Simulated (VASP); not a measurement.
CaAlSiH, 4 atoms in the cell. The structure is trigonal, space group P3m1 (No. 156). The conventional cell has a = 4.143 Å, b = 4.143 Å, c = 4.698 Å, α = 90.00°, β = 90.00°, γ = 120.00°. Around Ca (site symmetry 3m) lie 3 H at 2.42 Å. Al (site symmetry 3m) has 1 H at 1.75 Å as nearest neighbours. Si (site symmetry 3m) is surrounded by 3 Al at 2.45 Å. Around H (site symmetry 3m) lie 1 Al at 1.75 Å. The cell comes from a database or a generator and needn't be the stable form of this composition.

```yaml
Program: VASP 6.6.1
Task: single point
Functional: PBE
Potentials_or_basis: VASP PAW PBE potentials, release 64 (Ca_sv, Al, Si, H)
Cutoff: 520 eV
k_mesh: 5 × 5 × 4
Occupations: fermi-dirac, width 0.1 eV
Spin: no spin polarisation
Dipole_correction: no
Further_INCAR_settings: ALGO = Normal; EDIFF = 1e-07; NBANDS = 17
```

Potentials or basis: VASP PAW PBE potentials, release 64 (Ca_sv, Al, Si, H).

The run is started by

```sh
$ cat potpaw_PBE.64/Ca_sv/POTCAR potpaw_PBE.64/Al/POTCAR potpaw_PBE.64/Si/POTCAR potpaw_PBE.64/H/POTCAR > POTCAR
$ mpirun -np 1 vasp_std > vasp.out
```

Hardware: 1 thread of Intel(R) Xeon(R) 6975P-C (Granite Rapids), on a shared host.

Task: How long does it take, and how much memory?

Result: It took 11 s on 1 thread of Intel(R) Xeon(R) 6975P-C (Granite Rapids), with other jobs on the host, peak memory 0.19 GiB. Counts: scf iterations 15, k points 17.
